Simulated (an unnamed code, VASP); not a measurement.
# Cross-check of CO2 between VASP and the unnamed code

Wanted: the spread between two codes on one cell, functional and k mesh. Of the first pair: The structure shown is the start of the unnamed-code relaxation below; VASP solves that cell, so the two are compared at the walk's first step.

Main program and level: unnamed code; plane waves, with VASP 6.6.1 beside it; PBEsol.

### Step 1. The starting structure

Symmetry: I-42d, No. 122, tetragonal system. The conventional cell has a = 3.938 Å, b = 3.938 Å, c = 5.965 Å, α = 90.00°, β = 90.00°, γ = 90.00°. Nearest to C lie 4 O at 1.40 Å. Nearest to O lie 2 C at 1.40 Å. Farther neighbours and most contacts between anions are not listed.

As a file:

```cif
data_structure
_symmetry_space_group_name_H-M 'P 1'
_symmetry_Int_Tables_number 1
_cell_length_a 4.0803
_cell_length_b 4.0803
_cell_length_c 4.0803
_cell_angle_alpha 122.301
_cell_angle_beta 122.301
_cell_angle_gamma 86.060
_cell_volume 46.25
loop_
_atom_site_label
_atom_site_type_symbol
_atom_site_fract_x
_atom_site_fract_y
_atom_site_fract_z
_atom_site_occupancy
C1 C 0.75000 0.25000 0.50000 1
C2 C 0.00000 0.00000 0.00000 1
O3 O 0.70774 0.12500 0.08274 1
O4 O 0.04226 0.62500 0.91726 1
O5 O 0.37500 0.29226 0.41726 1
O6 O 0.87500 0.95774 0.58274 1
```

### Step 2. The unnamed code: relaxation, PBEsol

The unnamed code runs on its default PAW (the set named soft_2) files.

The two programs are compared at the cell with which this relaxation starts, whose forces are those of its first step.

Contents of input.yaml:

```yaml
crystal:
  lattice:
    - [-1.9687949612, 1.9687949612, 2.9826857144]
    - [1.9687949612, -1.9687949612, 2.9826857144]
    - [1.9687949612, 1.9687949612, -2.9826857144]
  atoms:
    - { symbol: C, position: [0.75, 0.25, 0.5] }
    - { symbol: C, position: [0.0, 0.0, 0.0] }
    - { symbol: O, position: [0.707736815, 0.125, 0.082736815] }
    - { symbol: O, position: [0.042263185, 0.625, 0.917263185] }
    - { symbol: O, position: [0.375, 0.292263185, 0.417263185] }
    - { symbol: O, position: [0.875, 0.957736815, 0.582736815] }
kpoints:
  mp_grid: { grid: [8, 8, 8] }
hamiltonian:
  xc: pbesol
scf:
  occupations: { method: fixed }
output:
  forces: true
  stress: true
  eigenvalues: true
relax:
  adjacent_minimum: "off"
  f_tol: 0.001
  max_steps: 60
  cell: { stress_tol: 0.01, fix: [volume] }
```

Launch:

```
dft run input.yaml --threads 4 --pin off --max-ram 14336MiB --backend cpu --events-out ev --progress --plain --runs-dir out
```

Numbers of over 12 decimals in the logs are rounded to 6 here.

The log of the run:

```text
Engine: dft, aarch64-unknown-linux-gnu
Pseudopotentials: kind: paw
Pseudopotential: C, paw, valence charge 4, recommended cutoff 420 eV (normal), C.paw
Pseudopotential: O, paw, valence charge 6, recommended cutoff 420 eV (normal), O.paw
Functional definition: PBEsol
  exchange = pbesol_x
  correlation = pbesol_c
Crystal: 6 atoms, lattice volume = 46.245 Å³
Basis set: ecut = 420 eV, 909 PW (Γ), exchange–correlation on 60×60×60 points (8 copies of the dense FFT grid, shifted against one another)
Bands: 22, of which v1, the nominal top of the filled ones, is band 16 counted from 1 (15 counted from 0)
Symmetry: 8 space group operations
Space group: I-42d (ITA 122), of the structure as read, at distance tolerance 3.6e-5 Å
k-points: 59 of 512 (time reversal used)
Non-local potential: C, projectors of the file, l = 0: 2, l = 1: 2, l = 2: 1
Non-local potential: O, projectors of the file, l = 0: 2, l = 1: 2, l = 2: 1
PAW form: soft (Blöchl's): semilocal exchange-correlation on the pseudo side does not see the compensation charge
PAW frozen core: C, regenerated for the run's functional, and the local potential with it (the file was generated under x = pbe(κ = 0.804, μ = 0.219515), c = pbe(β = 0.066725))
PAW frozen core: O, regenerated for the run's functional, and the local potential with it (the file was generated under x = pbe(κ = 0.804, μ = 0.219515), c = pbe(β = 0.066725))
PAW one-centre angular grid: C, 110 points (default); XC on 64 Gauss nodes
PAW one-centre angular grid: O, 110 points (default); XC on 64 Gauss nodes
Initial density: superposition of atomic densities (neutral atoms: chi_scale 0, normalization atom), corrected by the library's trained network
Initial wavefunctions: pseudopotential atomic-orbital guess
Functional: x = pbesol(κ = 0.804, μ = 0.123457), c = pbesol(β = 0.046)
SCF iter   1: F=—  HF=-2732.687773 eV  |F-HF|=—  |Δ(HF+E_count)|=         —  Δρ=1.02e-2  dr2=3.16e-2  ethr=1.77e-3  ⟨swp⟩=5.0  Hψ=4967  notcnv=0  defer=226
preconditioner: auto → none  [insulator: Δε(μ)=7.560 eV  Ē_g=18.961 eV  n_scr=14 (ndim 8)  ℏωp=30.9 eV  f_vac=0.033  ε∞_Penn≈3.7]
SCF iter   2: F=—  HF=-2732.678397 eV  |F-HF|=—  |Δ(HF+E_count)|=   9.38e-3  Δρ=2.68e-3  dr2=1.94e-3  ethr=9.87e-5  ⟨swp⟩=2.9  Hψ=2788  notcnv=0  defer=234
SCF iter   3: F=—  HF=-2732.678321 eV  |F-HF|=—  |Δ(HF+E_count)|=   7.58e-5  Δρ=1.20e-3  dr2=3.08e-4  ethr=6.06e-6  ⟨swp⟩=2.0  Hψ=2109  notcnv=0  defer=234
SCF iter   4: F=—  HF=-2732.678358 eV  |F-HF|=—  |Δ(HF+E_count)|=   3.72e-5  Δρ=4.24e-4  dr2=1.61e-5  ethr=9.63e-7  ⟨swp⟩=2.0  Hψ=1890  notcnv=0  defer=181
SCF iter   5: F=—  HF=-2732.678395 eV  |F-HF|=—  |Δ(HF+E_count)|=   3.68e-5  Δρ=3.60e-5  dr2=1.71e-7  ethr=5.04e-8  ⟨swp⟩=2.6  Hψ=2273  notcnv=0  defer=114
SCF iter   6: F=-2732.678395 eV  HF=-2732.678395 eV  |F-HF|=6.68e-9  |Δ(HF+E_count)|=   2.81e-7  Δρ=5.63e-6  dr2=4.22e-9  ethr=3.13e-10  ⟨swp⟩=9.9  Hψ=6290  notcnv=0
SCF 1 converged in 6 iterations: F = -2732.678395 eV  dr2 = 4.22e-9
  greatest PAW one-centre occupation: 0.864 electrons in one spin orbital (limit 2), on the O atom at site 5 (counted from 0), in its partial waves of l = 0
relax step   1: F+E_penalty+E_count = -2732.67839511 eV  Δ(F+E_penalty+E_count) = +0.000e0 eV  max|allowed force component| = 2.140e-1 eV/Å  Δτ_max = 0.0000 Å  P = -4.019 GPa  Ω = 46.245 Å³  fix = [volume]  reactions: volume -4.019 GPa  (6 SCF iters, dr2 threshold 1.00e-7 eV, accepted)
[...]
relax step   5: F+E_penalty+E_count = -2732.68266018 eV  Δ(F+E_penalty+E_count) = -8.890e-7 eV  max|allowed force component| = 7.862e-5 eV/Å  Δτ_max = 0.0000 Å  P = -2.068 GPa  Ω = 46.245 Å³  energy of the carried Pulay correction = +2.403e-16 eV  fix = [volume]  reactions: volume -2.068 GPa  (4 SCF iters, dr2 threshold 1.82e-9 eV, accepted)
[...]
relax step   6: F+E_penalty+E_count = -2732.68253057 eV  Δ(F+E_penalty+E_count) = +1.296e-4 eV  max|allowed force component| = 5.848e-5 eV/Å  Δτ_max = 0.0000 Å  P = -2.074 GPa  Ω = 46.245 Å³  fix = [volume]  reactions: volume -2.074 GPa  stress off target by 2.48e-2 GPa on what of the cell is left free  SCF on the basis re-selected at this cell (its energy is not comparable with the rows above)  (5 SCF iters)
[...]
relax step   7: F+E_penalty+E_count = -2732.68252592 eV  Δ(F+E_penalty+E_count) = +4.643e-6 eV  max|allowed force component| = 1.344e-5 eV/Å  Δτ_max = 0.0001 Å  P = -2.080 GPa  Ω = 46.245 Å³  energy of the carried Pulay correction = -5.486e-6 eV  fix = [volume]  reactions: volume -2.080 GPa  (3 SCF iters, dr2 threshold 1.54e-9 eV, accepted)
[...]
relax step   8: F+E_penalty+E_count = -2732.68254468 eV  Δ(F+E_penalty+E_count) = -1.876e-5 eV  max|allowed force component| = 7.791e-6 eV/Å  Δτ_max = 0.0000 Å  P = -2.080 GPa  Ω = 46.245 Å³  fix = [volume]  reactions: volume -2.080 GPa  stress off target by 2.45e-3 GPa on what of the cell is left free  SCF on the basis re-selected at this cell (its energy is not comparable with the rows above)  (4 SCF iters)
basis re-selected at this cell: Δ(F+E_penalty+E_count) = -1.876e-5 eV, ΔP = +0.000 GPa vs the last step (what re-selecting the basis moved, of the pressure what is left beyond the Pulay correction that the steps carried, after the strain that the cell walked since its last selection, with what the two solves' SCF thresholds leave and, on support functions, any second-order correction that the steps lacked; it is no m [...]
SCF converged after 4 iterations
Free energy (F): -2732.682545 eV
Harris-Foulkes:  -2732.682545 eV  (|F-HF|=1.82e-12)
Internal energy: -2732.682545 eV  (E = F + TS)
E sigma→0 (E₀):  -2732.682545 eV
Fermi energy:    5.131433 eV
--- Per-component energies (eV) ---
  E_band       = -112.986635
  E_kinetic    = 880.877346
  E_local      = -1756.837522  (includes V_loc(G=0)·N_el)
  E_nonlocal   = 245.768506
  E_hartree    = 581.552678
  E_xc         = -383.302996
  E_vxc        = -488.113898  (∫ρ·V_xc dr)
  E_paw        = -801.287099  (= ΣΔE_a)
  E_vpaw       = -157.796499  (= ΣTr[D̂ρ^β])
  E_aug_tail   = 0.010042  (compensation charges beyond the density's cutoff)
  E_ewald      = -1499.646852
  E_core_change = 0.183353  (= ΣΔE_core)
  E_smearing   = -0.000000  (= −TS)
  E_closure    = -0.000000  (closes the sum)
  Σ components = -2732.682545   (vs F -2732.682545, Δ=0.00e0)
--- Forces (eV/Å), atoms counted from 1 ---
  atom   1  C     -0.00000000    -0.00000000     0.00000000
  atom   2  C     -0.00000000     0.00000000     0.00000000
  atom   3  O      0.00000000    -0.00000779     0.00000000
  atom   4  O     -0.00000000     0.00000779     0.00000000
  atom   5  O      0.00000779    -0.00000000     0.00000000
  atom   6  O     -0.00000779    -0.00000000     0.00000000
  max |Σ_I F_I| component: 1.21e-16 eV/Å
--- Stress (GPa, compression-positive) ---
       -2.081275       0.000000       0.000000
        0.000000      -2.081275      -0.000000
       -0.000000      -0.000000      -2.077597
  P = ⅓ Tr σ = -2.0800 GPa (-20.800 kbar)
--- Band table (eV; the first three rows and the last of 59) ---
  k-point 0: bands = [... 12 lower, 3.9038, 4.2232, 4.2232, 4.6906, 12.7658, 14.4645, 14.5055, 14.5055, ... 2 higher]
  k-point 1: bands = [... 12 lower, 4.0190, 4.0387, 4.1180, 4.5422, 12.9225, 14.4853, 14.6726, 14.8228, ... 2 higher]
  k-point 2: bands = [... 12 lower, 3.9109, 3.9183, 4.3647, 4.5020, 13.2158, 14.4191, 15.2316, 15.2368, ... 2 higher]
  k-point 58: bands = [... 12 lower, 2.2382, 2.2382, 5.1193, 5.1193, 14.0875, 14.0875, 15.9231, 15.9231, ... 2 higher]
--- Relaxed structure (6 steps of the walk, 6 accepted, 2 SCFs on fresh bases) ---
  F+E_penalty+E_count = -2732.68254468 eV   max|allowed force component| = 7.791e-6 eV/Å   (the final SCF, on the basis selected at the relaxed cell)
  cell:  # Å, volume = 46.2454 Å³
    - [-1.971952, 1.971952, 2.973143]
    - [1.971952, -1.971952, 2.973143]
    - [1.971952, 1.971952, -2.973143]
  atoms:
    - { symbol: C, position: [0.75, 0.250000, 0.5] }
    - { symbol: C, position: [0, 0, 0] }
    - { symbol: O, position: [0.710319, 0.125, 0.085319] }
    - { symbol: O, position: [0.039681, 0.625, 0.914681] }
    - { symbol: O, position: [0.375000, 0.289681, 0.414681] }
    - { symbol: O, position: [0.875, 0.960319, 0.585319] }
```

Elapsed: 13 s, on 4 threads of Arm Neoverse V1, shared host; peak memory 0.4 GiB.

The column dr2 measures how far the density is from self-consistency, as an energy; F and HF (Harris–Foulkes) agree once it is small.

### Step 3. VASP: single point, PBEsol, start cell, pair 1

The same cell, functional and mesh now go to VASP, with its own data sets.

Lines of VASP's logs that name or quote its potential files are left out.

Contents of INCAR:

```
SYSTEM = CO2
PREC = Accurate
ENCUT = 520
EDIFF = 1E-06
NELM = 120
ISMEAR = 0
SIGMA = 0.01
LREAL = .FALSE.
ALGO = Normal
GGA = PS
NBANDS = 22
LORBIT = 11
LWAVE = .FALSE.
LCHARG = .FALSE.
ISIF = 2
LASPH = .TRUE.
GGA_COMPAT = .FALSE.
EFERMI = MIDGAP
KPAR = 2
```

Contents of POSCAR:

```
CO2
1.0
   -1.9687950000      1.9687950000      2.9826860000
    1.9687950000     -1.9687950000      2.9826860000
    1.9687950000      1.9687950000     -2.9826860000
C O
2 4
Direct
    0.7500000000      0.2500000000      0.5000000000
    0.0000000000      0.0000000000      0.0000000000
    0.7077367755      0.1250000000      0.0827367755
    0.0422632245      0.6250000000      0.9172632245
    0.3750000000      0.2922632245      0.4172632245
    0.8750000000      0.9577367755      0.5827367755
```

Contents of KPOINTS:

```
Automatic mesh
0
Gamma
8 8 8
0 0 0
```

The projector-augmented-wave data sets are C and O (PBE family, release 64).

Launch:

```
mpirun -np 2 vasp_std
```

The log of the run:

```text
[banner, memory and clock lines left out]
running    2 mpi-ranks, on    1 nodes
 distrk:  each k-point on    1 cores,    2 groups
 distr:  one band on    1 cores,    1 groups

 POSCAR found type information on POSCAR C O
 POSCAR found :  2 types and       6 ions
|                                                                             |
|               ----> ADVICE to this user running VASP <----                  |
|                                                                             |
|     You enforced a specific xc type in the INCAR file but a different       |
|     [... a line on the potential file left out ...]
|     I HOPE YOU KNOW WHAT YOU ARE DOING!                                     |
|                                                                             |

 LDA part: xc-table for (Slater+PW92), standard interpolation
 POSCAR, INCAR and KPOINTS ok, starting setup
 FFT: planning ... GRIDC
 FFT: planning ... GRID_SOFT
 FFT: planning ... GRID
 WAVECAR not read
 entering main loop
       N       E                     dE             d eps       ncg     rms          rms(c)
DAV:   1     0.165396518348E+03    0.16540E+03   -0.18821E+04  2596   0.144E+03
DAV:   2    -0.411494310079E+02   -0.20655E+03   -0.19994E+03  3434   0.320E+02
DAV:   3    -0.488459421928E+02   -0.76965E+01   -0.76608E+01  3304   0.634E+01
DAV:   4    -0.489208093517E+02   -0.74867E-01   -0.74749E-01  3188   0.698E+00
DAV:   5    -0.489219830795E+02   -0.11737E-02   -0.11733E-02  3274   0.834E-01    0.125E+01
DAV:   6    -0.461867767238E+02    0.27352E+01   -0.78508E+00  3196   0.217E+01    0.519E+00
DAV:   7    -0.461359986705E+02    0.50778E-01   -0.62709E-01  3148   0.599E+00    0.283E+00
DAV:   8    -0.461104782169E+02    0.25520E-01   -0.74324E-02  3028   0.254E+00    0.472E-01
DAV:   9    -0.461079872666E+02    0.24910E-02   -0.17596E-02  3202   0.107E+00    0.180E-01
DAV:  10    -0.461079678495E+02    0.19417E-04   -0.16939E-03  3148   0.344E-01    0.609E-02
DAV:  11    -0.461079370766E+02    0.30773E-04   -0.20916E-04  3220   0.110E-01    0.188E-02
DAV:  12    -0.461079420854E+02   -0.50088E-05   -0.16144E-05  3088   0.323E-02    0.473E-03
DAV:  13    -0.461079421706E+02   -0.85160E-07   -0.27094E-06  2730   0.123E-02
   1 F= -.46107942E+02 E0= -.46107942E+02  d E =0.000000E+00
```

From OUTCAR (step 3):

```text
ion  position               nearest neighbor table
   1  0.750  0.250  0.500-   4 1.40   3 1.40   5 1.40   6 1.40
   2  0.000  0.000  0.000-   5 1.40   4 1.40   3 1.40   6 1.40
   3  0.708  0.125  0.083-   1 1.40   2 1.40
   4  0.042  0.625  0.917-   1 1.40   2 1.40
   5  0.375  0.292  0.417-   2 1.40   1 1.40
   6  0.875  0.958  0.583-   1 1.40   2 1.40

  LATTYP: Found a body centered tetragonal cell.
 ALAT       =     3.9375900000
 C/A-ratio  =     1.5149804830

 Subroutine GETGRP returns: Found  8 space group operations
 (whereof  4 operations were pure point group operations)

The static configuration has the point symmetry S_4 .
 The point group associated with its full space group is D_2d.

 Found     59 irreducible k-points:

   k-points           NKPTS =     59   k-points in BZ     NKDIM =     59   number of bands    NBANDS=     22

   dimension x,y,z NGX =    30 NGY =   30 NGZ =   30
   dimension x,y,z NGXF=    60 NGYF=   60 NGZF=   60

   ENCUT  =  520.0 eV  38.22 Ry    6.18 a.u.   7.59  7.59  7.59*2*pi/ulx,y,z

   NELECT =      32.0000    total number of electrons

 k-points in reciprocal lattice and weights: Automatic mesh
   0.00000000  0.00000000  0.00000000       0.002
   0.12500000  0.00000000 -0.00000000       0.016
   0.25000000  0.00000000 -0.00000000       0.016
   0.37500000  0.00000000 -0.00000000       0.016
   0.50000000  0.00000000 -0.00000000       0.008
   0.12500000  0.12500000 -0.00000000       0.016
   0.25000000  0.12500000 -0.00000000       0.031
   0.37500000  0.12500000 -0.00000000       0.031
   0.50000000  0.12500000 -0.00000000       0.031
[...]
-0.37500000 -0.37500000  0.37500000       0.004
   0.50000000  0.50000000  0.50000000       0.002

 average (electrostatic) potential at core
       1 -55.1522       2 -55.1522       3 -72.4138       4 -72.4138       5 -72.4138
       6 -72.4138

 E-fermi :   6.0130

 k-point     1 :       0.0000    0.0000    0.0000
  band No.  band energies     occupation
    ...
     12       0.9938      2.00000
     13       0.9938      2.00000
     14       1.3652      2.00000
     15       1.3652      2.00000
     16       1.8131      2.00000
     17       9.7755      0.00000
     18      11.4387      0.00000
     19      11.5275      0.00000
     20      11.5275      0.00000
     21      14.4387      0.00000
    ...

 k-point     2 :       0.1250    0.0000   -0.0000
  band No.  band energies     occupation
    ...
     12       0.8037      2.00000
     13       1.0146      2.00000
     14       1.1981      2.00000
     15       1.3889      2.00000
     16       1.6963      2.00000
     17       9.9551      0.00000
     18      11.4942      0.00000
     19      11.5195      0.00000
     20      11.7997      0.00000
     21      14.2428      0.00000
    ...

 k-point     3 :       0.2500    0.0000   -0.0000
  band No.  band energies     occupation
    ...
     12      -0.0499      2.00000
     13       0.6792      2.00000
     14       1.3493      2.00000
     15       1.4210      2.00000
     16       1.7944      2.00000
     17      10.2774      0.00000
     18      11.5367      0.00000
     19      11.5648      0.00000
     20      12.3683      0.00000
     21      14.0481      0.00000
    ...

  Total       -0.6707437     -0.6707437     -0.6599299      0.0000000     -0.0000000      0.0000000
  in kB      -23.2379957    -23.2379957    -22.8633502      0.0000000     -0.0000000      0.0000000
  external PRESSURE =     -23.1131139 kB  Pullay stress =       0.0000000 kB

  energy-cutoff  :      520.00
  volume of cell :       46.25
      direct lattice vectors                 reciprocal lattice vectors
    -1.968795000  1.968795000  2.982686000     0.000000000  0.253962449  0.167634139
     1.968795000 -1.968795000  2.982686000     0.253962449  0.000000000  0.167634139
     1.968795000  1.968795000 -2.982686000     0.253962449  0.253962449  0.000000000

 POSITION                                       TOTAL-FORCE (eV/Angst)
 -----------------------------------------------------------------------------------
      0.00000      1.96880      1.49134        -0.000000      0.000000      0.000000
      0.00000      0.00000      0.00000        -0.000000      0.000000     -0.000000
     -0.98440      1.31018      2.23701        -0.000000      0.115914     -0.000000
      2.95319      0.65861     -0.74567        -0.000000     -0.115914      0.000000
      0.65861      0.98440      0.74567        -0.115914      0.000000      0.000000
      1.31018      0.98440      3.72836         0.115914      0.000000     -0.000000
 -----------------------------------------------------------------------------------
    total drift:                                0.000004      0.000004      0.000005

  FREE ENERGIE OF THE ION-ELECTRON SYSTEM (eV)
  ---------------------------------------------------
  free  energy   TOTEN  =       -46.1079421706 eV

  energy  without entropy=      -46.1079421706  energy(sigma->0) =      -46.10794217

 total charge
# of ion       s       p       d       tot
------------------------------------------
    1        0.787   1.562   0.000   2.349
    2        0.787   1.562   0.000   2.349
    3        1.562   3.608   0.000   5.170
    4        1.562   3.608   0.000   5.170
    5        1.562   3.608   0.000   5.170
    6        1.562   3.608   0.000   5.170
--------------------------------------------------
tot          7.824  17.556   0.000  25.379

[... 3 further parts left out ...]
```

The run ends at a pressure of -2.31 GPa, with forces up to 0.12 eV/Å.

### Step 4. Differences

Known differences besides the potentials themselves: fixed occupations in the unnamed code, narrow Gaussian smearing in VASP; the cutoff is 420 eV in the unnamed code and 520 eV in VASP; the unnamed code makes its cores anew for this functional, VASP keeps those of its PBE data sets. Total energies have different zeros and are not compared.

Forces (eV/Å; atoms numbered as in POSCAR):

```csv
atom,"unnamed code x, y, z","VASP x, y, z"
C1,"0.000, 0.000, 0.000","0.000, 0.000, 0.000"
C2,"0.000, 0.000, 0.000","0.000, 0.000, 0.000"
O3,"0.000, 0.214, 0.000","0.000, 0.116, 0.000"
O4,"0.000, -0.214, 0.000","0.000, -0.116, 0.000"
O5,"-0.214, 0.000, 0.000","-0.116, 0.000, 0.000"
O6,"0.214, 0.000, 0.000","0.116, 0.000, 0.000"
```

The forces differ by 46 meV/Å r.m.s., which is 84.7 % of the r.m.s. force of 0.055 eV/Å (both taken over all components).

(Part 1 of 2 ends here.)

[Lines on the potential files, build, host, timing and source positions are cut from VASP's logs without a mark.]

[Logs are printed without paths, hosts, clocks, repeated set-up lines and the standing remarks that a program may print on its own settings, such as how far it seeks lower states.]

[Hosts, paths, dates, database ids (printed as entryN), source tags and the programs' standing remarks are cut or masked in the printed files.]

[VASP runs that did not converge can be left out without a line of their own.]
